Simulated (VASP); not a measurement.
# IrRu (P-6m2) in VASP: single point with r2SCAN

Aim: the single point of IrRu with r2SCAN.

Everything below comes from runs of VASP 6.6.1. Logs are shortened: lines on timing, memory, paths and dates and some standing lists are left out, and cuts for length are marked.

## Step 1: The cell of the first run

Symmetry: P-6m2, No. 187, hexagonal system. Conventional cell: a = 2.725 Å, b = 2.725 Å, c = 4.331 Å, α = 90.00°, β = 90.00°, γ = 120.00°. Within 3.5 Å of Ru (site symmetry -6m2) lie 6 Ir at 2.68 Å and 6 Ru at 2.72 Å. Within 3.5 Å of Ir (site symmetry -6m2) lie 6 Ru at 2.68 Å and 6 Ir at 2.72 Å.

## Step 2: Single point, r2SCAN

Contents of POSCAR:

```
IrRu
1.0
    2.7249100000      0.0000000000      0.0000000000
   -1.3624600000      2.3598400000      0.0000000000
    0.0000000000      0.0000000000      4.3307000000
Ru Ir
1 1
Direct
    0.6666666667      0.3333333333      0.0000000000
    0.0000000000      0.0000000000      0.5000000000
```

Contents of INCAR.step1:

```
SYSTEM = IrRu
PREC = Accurate ; ENCUT = 620
ISMEAR = -1 ; SIGMA = 0.05
LREAL = .False. ; LASPH = .True.
NELM = 120 ; NBANDS = 24
GGA = PE ; ALGO = Normal
EDIFF = 1E-5 ; LWAVE = .True.
LCHARG = .False. ; GGA_COMPAT = .False.
```

Contents of INCAR.step2:

```
SYSTEM = IrRu
PREC = Accurate ; ENCUT = 620
EDIFF = 1E-6 ; ISMEAR = -1
SIGMA = 0.05 ; LREAL = .False.
LASPH = .True. ; NELM = 120
ALGO = Normal ; ISIF = 2
LWAVE = .False. ; LCHARG = .False.
METAGGA = R2SCAN ; LMIXTAU = .True.
NBANDS = 24 ; ISTART = 1
GGA_COMPAT = .False.
```

Contents of KPOINTS:

```
regular mesh
0
Gamma
  9 9 5
  0 0 0
```

Potentials or basis: VASP PAW PBE potentials, release 64 (Ru_sv, Ir_sv_GW).

On the command line:

```sh
$ cat potpaw_PBE.64/Ru_sv/POTCAR potpaw_PBE.64/Ir_sv_GW/POTCAR > POTCAR
$ cp INCAR.step1 INCAR
$ mpirun -np 1 vasp_std > vasp.out
$ cp INCAR.step2 INCAR
$ mpirun -np 1 vasp_std > vasp.out
```

OUTCAR:

```text
SYSTEM = IrRu
   PREC = Accurate
   ENCUT = 620
   EDIFF = 1E-6
   ISMEAR = -1
   LREAL = .False.
   LASPH = .True.
   NELM = 120
   ISIF = 2
   METAGGA = R2SCAN
   ISTART = 1

 ion  position               nearest neighbor table
   1  0.667  0.333  0.000-   2 2.68   2 2.68   2 2.68   2 2.68   2 2.68   2 2.68
   2  0.000  0.000  0.500-   1 2.68   1 2.68   1 2.68   1 2.68   1 2.68   1 2.68

  LATTYP: Found a hexagonal cell.
 ALAT       =     2.7249100000
 C/A-ratio  =     1.5893001971

  Lattice vectors:

 A1 = (   2.7249100000,   0.0000000000,   0.0000000000)
 A2 = (  -1.3624600000,   2.3598400000,   0.0000000000)
 A3 = (   0.0000000000,   0.0000000000,   4.3307000000)

Analysis of symmetry for initial positions (statically):
=====================================================================
 Subroutine PRICEL returns:
 Original cell was already a primitive cell.

 Routine SETGRP: Setting up the symmetry group for a
 hexagonal supercell.

 Subroutine GETGRP returns: Found 12 space group operations
 (whereof 12 operations were pure point group operations)
 out of a pool of 24 trial point group operations.

The static configuration has the point symmetry D_3h.

Analysis of symmetry for dynamics (positions and initial velocities):
=====================================================================
 Subroutine PRICEL returns:
 Original cell was already a primitive cell.

 Routine SETGRP: Setting up the symmetry group for a
 hexagonal supercell.

 Subroutine GETGRP returns: Found 12 space group operations
 (whereof 12 operations were pure point group operations)
 out of a pool of 24 trial point group operations.

The dynamic configuration has the point symmetry D_3h.

 Subroutine INISYM returns: Found 12 space group operations
 (whereof 12 operations are pure point group operations),
 and found     1 'primitive' translations

----------------------------------------------------------------------------------------

                                     Primitive cell

  volume of cell :      27.8479

  direct lattice vectors                    reciprocal lattice vectors
     2.724910000  0.000000000  0.000000000     0.366984598  0.211879549  0.000000000
    -1.362460000  2.359840000  0.000000000     0.000000000  0.423757543  0.000000000
     0.000000000  0.000000000  4.330700000     0.000000000  0.000000000  0.230909553

  length of vectors
     2.724910000  2.724911389  4.330700000     0.423757759  0.423757543  0.230909553

  position of ions in fractional coordinates (direct lattice)
     0.666666667  0.333333333  0.000000000
     0.000000000  0.000000000  0.500000000

  ion indices of the primitive-cell ions
   primitive index   ion index
                 1           1
                 2           2

----------------------------------------------------------------------------------------

 KPOINTS: regular mesh

Automatic generation of k-mesh.
 Grid dimensions read from file:
 generate k-points for:    9    9    5

 Generating k-lattice:

  Cartesian coordinates                     Fractional coordinates (reciprocal lattice)
     0.040776066  0.023542172  0.000000000     0.111111111  0.000000000  0.000000000
     0.000000000  0.047084171  0.000000000     0.000000000  0.111111111  0.000000000
     0.000000000  0.000000000  0.046181911     0.000000000  0.000000000  0.200000000

  Length of vectors
     0.047084195  0.047084171  0.046181911

  Shift w.r.t. Gamma in fractional coordinates (k-lattice)
     0.000000000  0.000000000  0.000000000

 Subroutine IBZKPT returns following result:
 ===========================================

 Found     36 irreducible k-points:

 Following reciprocal coordinates:
            Coordinates               Weight
  0.000000  0.000000  0.000000      1.000000
  0.111111 -0.000000  0.000000      6.000000
  0.222222 -0.000000  0.000000      6.000000
  0.333333 -0.000000  0.000000      6.000000
  0.444444 -0.000000  0.000000      6.000000
  0.111111  0.111111  0.000000      6.000000
[... 16 lines left out ...]
  0.333333  0.222222  0.200000     24.000000
  0.333333  0.333333  0.200000      4.000000
 [... further k-points ...]
   k-points           NKPTS =     36   k-points in BZ     NKDIM =     36   number of bands    NBANDS=     24
   number of dos      NEDOS =    301   number of ions     NIONS =      2
   total plane-waves  NPLWV =  20736
   dimension x,y,z NGX =    24 NGY =   24 NGZ =   36
   dimension x,y,z NGXF=    48 NGYF=   48 NGZF=   72
   ions per type =               1   1
   NGX,Y,Z   is equivalent  to a cutoff of  14.64, 14.64, 13.82 a.u.
   NGXF,Y,Z  is equivalent  to a cutoff of  29.28, 29.28, 27.64 a.u.
 SYSTEM =  IrRu
   PREC   = accura    normal or accurate (medium, high low for compatibility)
   ISTART =      1    job   : 0-new  1-cont  2-samecut
   ICHARG =      0    charge: 1-file 2-atom 10-const
   ISPIN  =      1    spin polarized calculation?
   LNONCOLLINEAR =      F non collinear calculations
   LSORBIT =      F    spin-orbit coupling
   LASPH  =      T    aspherical Exc in radial PAW
   ENCUT  =  620.0 eV  45.57 Ry    6.75 a.u.   5.53  5.53  8.79*2*pi/ulx,y,z
   NELM   =    120;   NELMIN=  2; NELMDL=  0     # of ELM steps
   EDIFF  = 0.1E-05   stopping-criterion for ELM
   LREAL  =      F    real-space projection
[... 7 lines left out ...]
   TEBEG  =    0.0;   TEEND  =   0.0 temperature during run
   PSTRESS=    0.0 pullay stress
   NELECT =      33.0000    total number of electrons
   NUPDOWN=      -1.0000    fix difference up-down
   EMIN   =  10.00;   EMAX   =-10.00  energy-range for DOS
   EFERMI =   0.00;   METHOD = LEGACY
   ISMEAR =    -1;   SIGMA  =   0.05  broadening in eV -4-tet -1-fermi 0-gaus
   EFERMI_NEDOS =   21; number of points for ismear=-14 and -15
   IALGO  =     38    algorithm
   IMIX   =      4    mixing-type and parameters
     AMIX     =   0.40;   BMIX     =  1.00
     AMIX_MAG =   1.60;   BMIX_MAG =  1.00
  volume/ion in A,a.u.               =      13.92        93.96
  Fermi-wavevector in a.u.,A,eV,Ry     =   1.732401  3.273764 40.834006  3.001215
  Thomas-Fermi vector in A             =   2.806585
   LORBIT       =      0    0 simple, 1 ext, 2 COOP (PROOUT), +10 PAW based schemes
   METAGGA = R2SCAN    functional components
   LHFCALC =     F    Hartree Fock is set to
   AEXX    =    0.0000 exact exchange contribution
   IVDW    =     0    specifies the selected vdW correction
   LEPSILON=     F    determine dielectric tensor
   LRPA    =     F    only Hartree local field effects (RPA)
 non-spin polarized calculation
  energy-cutoff  :      620.00
  volume of cell :       27.85
 maximum number of plane-waves:       996
 NGX is ok and might be reduce to    24
   NGX = 11   NGY = 11   NGZ = 17

 number of electron      32.9999993 magnetization

 Free energy of the ion-electron system (eV)
  ---------------------------------------------------
  ext. energy  EPLUGINS =         0.00000000
  ---------------------------------------------------
  free energy    TOTEN  =       -78.41574732 eV

  energy without entropy =      -78.39472607  energy(sigma->0) =      -78.40523670

 E-fermi :  13.9264     XC(G=0): -15.6890

 val. band max:       13.8961004167   @ k =   0.3333  -0.0000   0.2000
 cond. band min:      13.9338633064   @ k =   0.2222  -0.0000   0.4000
 fundamental gap:      0.0377628897
 Fermi energy:        13.9264114666

 k-point     1 :       0.0000    0.0000    0.0000
  band No.  band energies     occupation
      1     -81.2122      2.00000
      2     -61.5324      2.00000
      3     -37.4967      2.00000
      4     -37.1060      2.00000
      5     -37.1060      2.00000
      6     -30.7859      2.00000
[... 16 lines left out ...]
     23      31.2121      0.00000
     24      32.0901      0.00000

 k-point     2 :       0.1111   -0.0000    0.0000
  band No.  band energies     occupation
      1     -81.2069      2.00000
      2     -61.5201      2.00000
      3     -37.4838      2.00000
      4     -37.1805      2.00000
      5     -37.1239      2.00000
      6     -30.7788      2.00000
[... 16 lines left out ...]
     23      31.7448      0.00000
     24      32.6524      0.00000

 k-point     3 :       0.2222   -0.0000    0.0000
  band No.  band energies     occupation
      1     -81.1930      2.00000
      2     -61.4888      2.00000
      3     -37.4507      2.00000
      4     -37.3665      2.00000
      5     -37.1693      2.00000
      6     -30.7607      2.00000
[... 16 lines left out ...]
     23      31.2094      0.00000
     24      31.6956      0.00000

 k-point     4 :       0.3333   -0.0000    0.0000
  band No.  band energies     occupation
      1     -81.1770      2.00000
      2     -61.4529      2.00000
      3     -37.5737      2.00000
      4     -37.4127      2.00000
      5     -37.2203      2.00000
      6     -30.8656      2.00000
[... 16 lines left out ...]
     23      28.7475      0.00000
     24      29.3951      0.00000

 k-point     5 :       0.4444   -0.0000    0.0000
  band No.  band energies     occupation
      1     -81.1665      2.00000
      2     -61.4294      2.00000
      3     -37.7066      2.00000
      4     -37.3878      2.00000
      5     -37.2534      2.00000
      6     -31.0246      2.00000
[... 16 lines left out ...]
     23      26.6780      0.00000
     24      28.3857      0.00000

 k-point     6 :       0.1111    0.1111    0.0000
  band No.  band energies     occupation
      1     -81.1972      2.00000
      2     -61.4983      2.00000
      3     -37.4607      2.00000
      4     -37.3040      2.00000
      5     -37.1623      2.00000
      6     -30.7662      2.00000
[... 16 lines left out ...]
     23      31.0922      0.00000
     24      32.3549      0.00000
[... 379 lines left out ...]
 k-point    21 :       0.4444    0.1111    0.2000
  band No.  band energies     occupation
      1     -81.1636      2.00000
      2     -61.4231      2.00000
      3     -37.7046      2.00000
      4     -37.3837      2.00000
      5     -37.3041      2.00000
      6     -31.0129      2.00000
[... 16 lines left out ...]
     23      26.1250      0.00000
     24      29.1812      0.00000

 k-point    22 :       0.2222    0.2222    0.2000
  band No.  band energies     occupation
      1     -81.1700      2.00000
      2     -61.4371      2.00000
      3     -37.5871      2.00000
      4     -37.3967      2.00000
      5     -37.3247      2.00000
      6     -30.8737      2.00000
[... 16 lines left out ...]
     23      27.3547      0.00000
     24      29.8482      0.00000

 k-point    23 :       0.3333    0.2222    0.2000
  band No.  band energies     occupation
      1     -81.1620      2.00000
      2     -61.4190      2.00000
      3     -37.6344      2.00000
      4     -37.4070      2.00000
      5     -37.3799      2.00000
      6     -30.9292      2.00000
[... 16 lines left out ...]
     23      26.8582      0.00000
     24      29.3928      0.00000

 k-point    24 :       0.3333    0.3333    0.2000
  band No.  band energies     occupation
      1     -81.1593      2.00000
      2     -61.4128      2.00000
      3     -37.5465      2.00000
      4     -37.5410      2.00000
      5     -37.3741      2.00000
      6     -30.8231      2.00000
[... 16 lines left out ...]
     23      26.8161      0.00000
     24      27.5209      0.00000

 [... further k-points ...]
[... 5 lines left out ...]
  --------------------------------------------------------------------------------------
  -------------------------------------------------------------------------------------
  Total       -0.3253134     -0.3253131     -0.3139167      0.0000007     -0.0000000      0.0000000
  in kB      -18.7162893    -18.7162690    -18.0606004      0.0000397     -0.0000000      0.0000000
  external PRESSURE =     -18.4977196 kB  Pullay stress =       0.0000000 kB

 VOLUME and BASIS-vectors are now :
 -----------------------------------------------------------------------------
  energy-cutoff  :      620.00
  volume of cell :       27.85
      direct lattice vectors                 reciprocal lattice vectors
     2.724910000  0.000000000  0.000000000     0.366984598  0.211879549  0.000000000
    -1.362460000  2.359840000  0.000000000     0.000000000  0.423757543  0.000000000
     0.000000000  0.000000000  4.330700000     0.000000000  0.000000000  0.230909553

 POSITION                                       TOTAL-FORCE (eV/Angst)
 -----------------------------------------------------------------------------------
      1.36245      0.78661      0.00000         0.000000      0.000000      0.000000
      0.00000      0.00000      2.16535        -0.000000      0.000000      0.000000
 -----------------------------------------------------------------------------------
    total drift:                                0.000006     -0.000001      0.000000

  FREE ENERGIE OF THE ION-ELECTRON SYSTEM (eV)
  ---------------------------------------------------
  free  energy   TOTEN  =       -78.4157473214 eV

  energy  without entropy=      -78.3947260721  energy(sigma->0) =      -78.40523670
```

It took 99 s on 1 thread of Intel Xeon Platinum 8259CL at 2.50GHz (Skylake/Cascade Lake), shared host; peak memory 0.19 GiB.

Results:

| Quantity | Value |
| --- | --- |
| Free energy | -78.4157 eV |
| Pressure | -1.8 GPa |
| Band gap on the k mesh | zero (an odd number of electrons rules out a gap without spin polarisation) |

Levels at points of the mesh, in eV from the Fermi level:
```
           k point  band 12  band 13  band 14  band 15  band 16  band 17  band 18  band 19  band 20  band 21
(0.00, 0.00, 0.00)    -3.74    -3.28    -2.47    -2.47    -2.20    -2.20     0.21     0.66     0.66     9.18
```

Caveat: the PAW data sets were made with another functional, which shifts forces and pressure a little; spin-orbit coupling is left out, which moves the levels of the heavy elements.

The gap in the log of VASP goes by the Fermi energy; the results here count the filled bands.